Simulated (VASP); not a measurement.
# LaN (P4/nmm) in VASP: a series of runs

Runs on LaN. Level: LDA. Tasks: relaxation of shape and atoms at fixed volume.

Everything below comes from runs of VASP 6.6.1. Logs are shortened: lines on timing, memory, paths and dates and some standing lists are left out, and cuts for length are marked.

**1. The cell of the first run**

Symmetry: P4/nmm, No. 129, tetragonal system. Conventional cell: a = 4.263 Å, b = 4.263 Å, c = 3.474 Å, α = 90.00°, β = 90.00°, γ = 90.00°. Within 3.1 Å of La (site symmetry 4mm) lie 4 N at 2.35 Å. N (site symmetry -4m2) has 4 La at 2.35 Å and 4 N at 3.01 Å within 3.1 Å.

**2. Relaxation of shape and atoms at fixed volume, LDA (volume scaled by 0.94)**

The input, INCAR:

```
SYSTEM = LaN
  ALGO = Normal
  EDIFF = 1E-6
  EDIFFG = -0.001
  ENCUT = 600
  GGA = CA
  IBRION = 2
  ISIF = 4
  ISMEAR = 0
  LASPH = .TRUE.
  LCHARG = .FALSE.
  LREAL = .FALSE.
  LWAVE = .FALSE.
  NELM = 60
  NSW = 80
  PREC = Accurate
  SIGMA = 0.02
```

The input, KPOINTS:

```
k-points
0
G
  6 6 8
  0 0 0
```

The input, POSCAR:

```
LaN
1.0
    4.2626513717      0.0000000000      0.0000000000
    0.0000000000      4.2626513717      0.0000000000
    0.0000000000      0.0000000000      3.4742904926
La N
2 2
Direct
    0.5000000000      0.0000000000      0.2852284957
    0.0000000000      0.5000000000      0.7147715043
    0.5000000000      0.5000000000      0.0000000000
    0.0000000000      0.0000000000      0.0000000000
```

Potentials or basis: VASP PAW LDA potentials, release 64 (La, N).

Command:

```sh
$ cat potpaw_LDA.64/La/POTCAR potpaw_LDA.64/N/POTCAR > POTCAR
$ mpirun -np 1 vasp_std > vasp.out
```

OUTCAR:

```text
SYSTEM = LaN
   EDIFF = 1E-6
   EDIFFG = -0.001
   ENCUT = 600
   GGA = CA
   IBRION = 2
   ISIF = 4
   ISMEAR = 0
   LASPH = .TRUE.
   LREAL = .FALSE.
   NELM = 60
   NSW = 80
   PREC = Accurate

 ion  position               nearest neighbor table
   1  0.500  0.000  0.285-   3 2.35   4 2.35   3 2.35   4 2.35   2 3.36   2 3.36   2 3.36   2 3.36
                             2 3.61   2 3.61   2 3.61   2 3.61
   2  0.000  0.500  0.715-   3 2.35   4 2.35   4 2.35   3 2.35   1 3.36   1 3.36   1 3.36   1 3.36
                             1 3.61   1 3.61   1 3.61   1 3.61
   3  0.500  0.500  0.000-   1 2.35   2 2.35   1 2.35   2 2.35
   4  0.000  0.000  0.000-   1 2.35   2 2.35   2 2.35   1 2.35

  LATTYP: Found a simple tetragonal cell.
 ALAT       =     4.2626513717
 C/A-ratio  =     0.8150538690

  Lattice vectors:

 A1 = (   4.2626513717,   0.0000000000,   0.0000000000)
 A2 = (   0.0000000000,   4.2626513717,   0.0000000000)
 A3 = (   0.0000000000,   0.0000000000,   3.4742904926)

Analysis of symmetry for initial positions (statically):
=====================================================================
 Subroutine PRICEL returns:
 Original cell was already a primitive cell.

 Routine SETGRP: Setting up the symmetry group for a
 simple tetragonal supercell.

 Subroutine GETGRP returns: Found 16 space group operations
 (whereof  8 operations were pure point group operations)
 out of a pool of 16 trial point group operations.

The static configuration has the point symmetry D_2d.
 The point group associated with its full space group is D_4h.

Analysis of symmetry for dynamics (positions and initial velocities):
=====================================================================
 Subroutine PRICEL returns:
 Original cell was already a primitive cell.

 Routine SETGRP: Setting up the symmetry group for a
 simple tetragonal supercell.

 Subroutine GETGRP returns: Found 16 space group operations
 (whereof  8 operations were pure point group operations)
 out of a pool of 16 trial point group operations.

The dynamic configuration has the point symmetry D_2d.
 The point group associated with its full space group is D_4h.

 Subroutine INISYM returns: Found 16 space group operations
 (whereof  8 operations are pure point group operations),
 and found     1 'primitive' translations

----------------------------------------------------------------------------------------

                                     Primitive cell

  volume of cell :      63.1285

  direct lattice vectors                    reciprocal lattice vectors
     4.262651372  0.000000000  0.000000000     0.234595775  0.000000000  0.000000000
     0.000000000  4.262651372  0.000000000     0.000000000  0.234595775  0.000000000
     0.000000000  0.000000000  3.474290493     0.000000000  0.000000000  0.287828552

  length of vectors
     4.262651372  4.262651372  3.474290493     0.234595775  0.234595775  0.287828552

  position of ions in fractional coordinates (direct lattice)
     0.500000000  0.000000000  0.285228496
     0.000000000  0.500000000  0.714771504
     0.500000000  0.500000000  0.000000000
     0.000000000  0.000000000  0.000000000

  ion indices of the primitive-cell ions
   primitive index   ion index
                 1           1
                 2           2
                 3           3
                 4           4

----------------------------------------------------------------------------------------

 KPOINTS: k-points

Automatic generation of k-mesh.
 Grid dimensions read from file:
 generate k-points for:    6    6    8

 Generating k-lattice:

  Cartesian coordinates                     Fractional coordinates (reciprocal lattice)
     0.039099296  0.000000000  0.000000000     0.166666667  0.000000000  0.000000000
     0.000000000  0.039099296  0.000000000     0.000000000  0.166666667  0.000000000
     0.000000000  0.000000000  0.035978569     0.000000000  0.000000000  0.125000000

  Length of vectors
     0.039099296  0.039099296  0.035978569

  Shift w.r.t. Gamma in fractional coordinates (k-lattice)
     0.000000000  0.000000000  0.000000000

 Subroutine IBZKPT returns following result:
 ===========================================

 Found     50 irreducible k-points:

 Following reciprocal coordinates:
            Coordinates               Weight
  0.000000  0.000000  0.000000      1.000000
  0.166667  0.000000  0.000000      4.000000
  0.333333  0.000000  0.000000      4.000000
  0.500000  0.000000  0.000000      2.000000
  0.166667  0.166667  0.000000      4.000000
  0.333333  0.166667  0.000000      8.000000
[... 16 lines left out ...]
  0.333333  0.000000  0.250000      8.000000
  0.500000  0.000000  0.250000      4.000000
 [... further k-points ...]
   k-points           NKPTS =     50   k-points in BZ     NKDIM =     50   number of bands    NBANDS=     20
   number of dos      NEDOS =    301   number of ions     NIONS =      4
   total plane-waves  NPLWV =  36288
   dimension x,y,z NGX =    36 NGY =   36 NGZ =   28
   dimension x,y,z NGXF=    72 NGYF=   72 NGZF=   56
   ions per type =               2   2
   NGX,Y,Z   is equivalent  to a cutoff of  14.04, 14.04, 13.40 a.u.
   NGXF,Y,Z  is equivalent  to a cutoff of  28.08, 28.08, 26.80 a.u.
 SYSTEM =  LaN
   PREC   = accura    normal or accurate (medium, high low for compatibility)
   ISTART =      0    job   : 0-new  1-cont  2-samecut
   ICHARG =      2    charge: 1-file 2-atom 10-const
   ISPIN  =      1    spin polarized calculation?
   LNONCOLLINEAR =      F non collinear calculations
   LSORBIT =      F    spin-orbit coupling
   LASPH  =      T    aspherical Exc in radial PAW
   ENCUT  =  600.0 eV  44.10 Ry    6.64 a.u.   8.51  8.51  6.94*2*pi/ulx,y,z
   NELM   =     60;   NELMIN=  2; NELMDL= -5     # of ELM steps
   EDIFF  = 0.1E-05   stopping-criterion for ELM
   LREAL  =      F    real-space projection
   EDIFFG = -.1E-02   stopping-criterion for IOM
   NSW    =     80    number of steps for IOM
   IBRION =      2    ionic relax: 0-MD 1-quasi-New 2-CG
   NFREE  =      1    steps in history (QN), initial steepest desc. (CG)
   ISIF   =      4    stress and relaxation
   ISYM   =      2    0-nonsym 1-usesym 2-fastsym
   POTIM  = 0.5000    time-step for ionic-motion
   TEBEG  =    0.0;   TEEND  =   0.0 temperature during run
   PSTRESS=    0.0 pullay stress
   NELECT =      32.0000    total number of electrons
   NUPDOWN=      -1.0000    fix difference up-down
   EMIN   =  10.00;   EMAX   =-10.00  energy-range for DOS
   EFERMI =   0.00;   METHOD = LEGACY
   ISMEAR =     0;   SIGMA  =   0.02  broadening in eV -4-tet -1-fermi 0-gaus
   EFERMI_NEDOS =   21; number of points for ismear=-14 and -15
   IALGO  =     38    algorithm
   IMIX   =      4    mixing-type and parameters
     AMIX     =   0.40;   BMIX     =  1.00
     AMIX_MAG =   1.60;   BMIX_MAG =  1.00
  volume/ion in A,a.u.               =      15.78       106.50
  Fermi-wavevector in a.u.,A,eV,Ry     =   1.305318  2.466693 23.182346  1.703854
  Thomas-Fermi vector in A             =   2.436195
   LORBIT       =      0    0 simple, 1 ext, 2 COOP (PROOUT), +10 PAW based schemes
   GGA     = CA    functional components
   LHFCALC =     F    Hartree Fock is set to
   AEXX    =    0.0000 exact exchange contribution
   IVDW    =     0    specifies the selected vdW correction
   LEPSILON=     F    determine dielectric tensor
   LRPA    =     F    only Hartree local field effects (RPA)
 conjugate gradient relaxation of ions
 non-spin polarized calculation
 Gauss-broadening in eV      SIGMA  =   0.02
  energy-cutoff  :      600.00
  volume of cell :       63.13
 maximum number of plane-waves:      2134
 NGX is ok and might be reduce to    36
   NGX = 17   NGY = 17   NGZ = 13

--------------------------------------- Ionic step        1  -------------------------------------------

 number of electron      31.9999997 magnetization

 Free energy of the ion-electron system (eV)
  ---------------------------------------------------
  ext. energy  EPLUGINS =         0.00000000
  ---------------------------------------------------
  free energy    TOTEN  =       -34.58668172 eV

  energy without entropy =      -34.58668172  energy(sigma->0) =      -34.58668172

------------------------ aborting loop because EDIFF is reached ----------------------------------------

  FORCE on cell =-STRESS in cart. coord.  units (eV):
  Direction    XX          YY          ZZ          XY          YZ          ZX
  --------------------------------------------------------------------------------------
  -------------------------------------------------------------------------------------
  Total        3.9691932      3.9691932      2.9193129      0.0000000     -0.0000000      0.0000000
  in kB      100.7365488    100.7365488     74.0910019      0.0000000     -0.0000000      0.0000000
  external PRESSURE =      91.8546999 kB  Pullay stress =       0.0000000 kB
[... 95 lines left out ...]
  FREE ENERGIE OF THE ION-ELECTRON SYSTEM (eV)
  ---------------------------------------------------
  free  energy   TOTEN  =       -34.6391199400 eV

  energy  without entropy=      -34.6391199400  energy(sigma->0) =      -34.63911994

[... ionic steps 4 to 8 ...]

--------------------------------------- Ionic step        9  -------------------------------------------

 number of electron      31.9999997 magnetization

------------------------ aborting loop because EDIFF is reached ----------------------------------------

  FORCE on cell =-STRESS in cart. coord.  units (eV):
  Direction    XX          YY          ZZ          XY          YZ          ZX
  --------------------------------------------------------------------------------------
  -------------------------------------------------------------------------------------
  Total        1.9607225      1.9607225      1.9582070      0.0000000      0.0000000      0.0000000
  in kB       49.7623582     49.7623582     49.6985171      0.0000000      0.0000000      0.0000000
  external PRESSURE =      49.7410778 kB  Pullay stress =       0.0000000 kB
[... 61 lines left out ...]
  energy  without entropy=      -34.6398045397  energy(sigma->0) =      -34.63980454

--------------------------------------- Ionic step       11  -------------------------------------------

 number of electron      31.9999997 magnetization

 Free energy of the ion-electron system (eV)
  ---------------------------------------------------
  ext. energy  EPLUGINS =         0.00000000
  ---------------------------------------------------
  free energy    TOTEN  =       -34.63980467 eV

  energy without entropy =      -34.63980467  energy(sigma->0) =      -34.63980467

 E-fermi :   9.9713     XC(G=0): -11.7616

 val. band max:        9.8319086226   @ k =   0.1667   0.1667   0.0000
 cond. band min:      10.6705996682   @ k =   0.0000   0.0000   0.0000
 fundamental gap:      0.8386910456
 Fermi energy:         9.9713262146

 k-point     1 :       0.0000    0.0000    0.0000
  band No.  band energies     occupation
      1     -21.4976      2.00000
      2     -20.7344      2.00000
      3      -6.1571      2.00000
      4      -6.1571      2.00000
      5      -5.2915      2.00000
      6      -4.1925      2.00000
[... 12 lines left out ...]
     19      12.1961      0.00000
[... 513 lines left out ...]
      4      -6.6793      2.00000
      5      -5.1056      2.00000
      6      -5.1056      2.00000
[... 12 lines left out ...]
     19      13.2021      0.00000
     20      13.2021      0.00000

 [... further k-points ...]
[... 5 lines left out ...]
  --------------------------------------------------------------------------------------
  -------------------------------------------------------------------------------------
  Total        1.9584739      1.9584739      1.9614115      0.0000000      0.0000000      0.0000000
  in kB       49.7052901     49.7052901     49.7798461      0.0000000      0.0000000      0.0000000
  external PRESSURE =      49.7301421 kB  Pullay stress =       0.0000000 kB
[... 19 lines left out ...]
  FREE ENERGIE OF THE ION-ELECTRON SYSTEM (eV)
  ---------------------------------------------------
  free  energy   TOTEN  =       -34.6398046709 eV

  energy  without entropy=      -34.6398046709  energy(sigma->0) =      -34.63980467

 reached required accuracy - stopping structural energy minimisation
```

Run time: 4.8 min. Hardware: 1 thread of Intel Xeon Platinum 8375C at 2.90GHz (Ice Lake), shared host; peak memory 0.22 GiB.

Results:

| Property | Result |
| --- | --- |
| Free energy | -34.6398 eV |
| Energy gained by relaxing | 13.3 meV/atom |
| Ionic steps | 11 |
| Pressure after relaxing | 5.0 GPa |
| Band gap on the k mesh | 0.84 eV, indirect (least direct gap 1.09 eV) |

The path:
| step | energy change (eV) | largest force (eV/Å) | pressure (GPa) | volume (Å³) |
| --- | --- | --- | --- | --- |
| 1 | 0.0000 | 0.7902 | 9.19 | 63.13 |
| 2 | -0.0457 | 0.2457 | 6.47 | 63.13 |
| 3 | -0.0524 | 0.0557 | 4.95 | 63.13 |
| 4 | -0.0525 | 0.0387 | 5.03 | 63.13 |
| 5 | -0.0531 | 0.0035 | 4.99 | 63.13 |
| 6 | -0.0531 | 0.0068 | 4.99 | 63.13 |
| 7 | -0.0531 | 0.0003 | 4.97 | 63.13 |
| 8 | -0.0531 | 0.0021 | 4.97 | 63.13 |
| 9 | -0.0531 | 0.0026 | 4.97 | 63.13 |
| 10 | -0.0531 | 0.0057 | 4.97 | 63.13 |
| 11 | -0.0531 | 0.0005 | 4.97 | 63.13 |

Final structure:
```cif
data_structure
_symmetry_space_group_name_H-M 'P 1'
_symmetry_Int_Tables_number 1
_cell_length_a 4.2987
_cell_length_b 4.2987
_cell_length_c 3.4163
_cell_angle_alpha 90.000
_cell_angle_beta 90.000
_cell_angle_gamma 90.000
_cell_volume 63.13
loop_
_atom_site_label
_atom_site_type_symbol
_atom_site_fract_x
_atom_site_fract_y
_atom_site_fract_z
_atom_site_occupancy
La1 La 0.50000 0.00000 0.30223 1
La2 La 0.00000 0.50000 0.69777 1
N1 N 0.50000 0.50000 0.00000 1
N2 N 0.00000 0.00000 0.00000 1
```

Levels at points of the mesh, in eV from the valence-band top:
```tsv
k point	band 13	band 14	band 15	band 16	band 17	band 18	band 19	band 20
(0.00, 0.00, 0.00)	-1.24	-1.18	-0.25	-0.25	0.84	2.31	2.36	3.14
(0.50, 0.00, 0.00)	-1.27	-1.27	-0.96	-0.96	2.31	2.31	2.73	2.73
(0.50, 0.50, 0.00)	-1.63	-1.63	-0.94	-0.94	1.87	1.87	2.90	2.90
(0.00, 0.00, 0.50)	-2.80	-2.80	-1.75	-1.75	1.98	2.86	3.24	3.76
(0.50, 0.00, 0.50)	-2.23	-2.23	-1.32	-1.32	3.30	3.30	3.51	3.51
(0.50, 0.50, 0.50)	-1.31	-1.31	-1.18	-1.18	2.74	2.74	3.02	3.02
```

Caveat: the cell differs from its parent crystal (volume scaled by 0.94); spin-orbit coupling is left out, which moves the levels of the heavy elements. A k mesh can miss the band edges.

**3. Relaxation of shape and atoms at fixed volume, LDA (volume scaled by 0.97)**

The input, INCAR:

```
PREC = Accurate
ENCUT = 600
EDIFF = 1E-6
ISMEAR = 0
SIGMA = 0.02
LREAL = False
LASPH = True
NELM = 60
ALGO = Normal
ISIF = 4
LWAVE = False
LCHARG = False
GGA = CA
IBRION = 2
NSW = 80
EDIFFG = -0.001
```

The input, KPOINTS:

```
regular mesh
0
Gamma
  6 6 8
```

The input, POSCAR:

```
LaN
1.0
    4.3075246838      0.0000000000      0.0000000000
    0.0000000000      4.3075246838      0.0000000000
    0.0000000000      0.0000000000      3.5108646591
La N
2 2
Direct
    0.5000000000      0.0000000000      0.2852284957
    0.0000000000      0.5000000000      0.7147715043
    0.5000000000      0.5000000000      0.0000000000
    0.0000000000      0.0000000000      0.0000000000
```

Potentials or basis: VASP PAW LDA potentials, release 64 (La, N).

Command:

```sh
$ cat potpaw_LDA.64/La/POTCAR potpaw_LDA.64/N/POTCAR > POTCAR
$ mpirun -np 1 vasp_std > vasp.out
```

It took 5.1 min on 1 thread of Intel Xeon Platinum 8375C at 2.90GHz (Ice Lake), shared host; peak memory 0.22 GiB.

It converged, with:

| Item | Value |
| --- | --- |
| Free energy | -34.6851 eV |
| Energy gained by relaxing | 3.3 meV/atom |
| Ionic steps | 17 |
| Pressure after relaxing | 2.1 GPa |
| Band gap on the k mesh | 1.02 eV, indirect (least direct gap 1.27 eV) |

The path:
| step | energy change (eV) | largest force (eV/Å) | pressure (GPa) | volume (Å³) |
| --- | --- | --- | --- | --- |
| 1 | 0.0000 | 0.3797 | 4.19 | 65.14 |
| 2 | -0.0110 | 0.1352 | 2.98 | 65.14 |
| 3 | -0.0132 | 0.0209 | 2.18 | 65.14 |
| 4 | -0.0134 | 0.0008 | 2.16 | 65.14 |
| 5 | -0.0134 | 0.0058 | 2.15 | 65.14 |
| 6 | -0.0134 | 0.0056 | 2.15 | 65.14 |
| 7 | -0.0134 | 0.0020 | 2.15 | 65.14 |
| 8 | -0.0134 | 0.0002 | 2.15 | 65.14 |
| 9 | -0.0134 | 0.0042 | 2.15 | 65.14 |
| 10 | -0.0134 | 0.0040 | 2.15 | 65.14 |
| 11 | -0.0134 | 0.0042 | 2.15 | 65.14 |
| 12 | -0.0134 | 0.0012 | 2.14 | 65.14 |
| 13 | -0.0134 | 0.0016 | 2.14 | 65.14 |
| 14 | -0.0134 | 0.0088 | 2.14 | 65.14 |
| 15 | -0.0134 | 0.0020 | 2.14 | 65.14 |
| 16 | -0.0134 | 0.0015 | 2.14 | 65.14 |
| 17 | -0.0134 | 0.0009 | 2.14 | 65.14 |

Final structure:
```cif
data_structure
_symmetry_space_group_name_H-M 'P 1'
_symmetry_Int_Tables_number 1
_cell_length_a 4.3264
_cell_length_b 4.3264
_cell_length_c 3.4803
_cell_angle_alpha 90.000
_cell_angle_beta 90.000
_cell_angle_gamma 90.000
_cell_volume 65.14
loop_
_atom_site_label
_atom_site_type_symbol
_atom_site_fract_x
_atom_site_fract_y
_atom_site_fract_z
_atom_site_occupancy
La1 La 0.50000 0.00000 0.29383 1
La2 La 0.00000 0.50000 0.70617 1
N1 N 0.50000 0.50000 0.00000 1
N2 N 0.00000 0.00000 0.00000 1
```

Levels at points of the mesh, in eV from the valence-band top:
| k point | band 12 | band 13 | band 14 | band 15 | band 16 | band 17 | band 18 | band 19 | band 20 |
| --- | --- | --- | --- | --- | --- | --- | --- | --- | --- |
| (0.00, 0.00, 0.00) | -1.24 | -1.24 | -1.18 | -0.26 | -0.26 | 1.02 | 2.37 | 2.43 | 2.96 |
| (0.50, 0.00, 0.00) | -2.47 | -1.24 | -1.24 | -0.97 | -0.97 | 2.25 | 2.25 | 2.70 | 2.70 |
| (0.50, 0.50, 0.00) | -3.36 | -1.58 | -1.58 | -0.86 | -0.86 | 1.90 | 1.90 | 2.84 | 2.84 |
| (0.00, 0.00, 0.50) | -3.16 | -2.60 | -2.60 | -1.66 | -1.66 | 2.12 | 2.87 | 3.25 | 3.71 |
| (0.50, 0.00, 0.50) | -2.97 | -2.18 | -2.18 | -1.31 | -1.31 | 3.26 | 3.26 | 3.51 | 3.51 |
| (0.50, 0.50, 0.50) | -1.55 | -1.29 | -1.29 | -1.18 | -1.18 | 2.77 | 2.77 | 2.97 | 2.97 |

Caveat: the cell differs from its parent crystal (volume scaled by 0.97); spin-orbit coupling is left out, which moves the levels of the heavy elements.
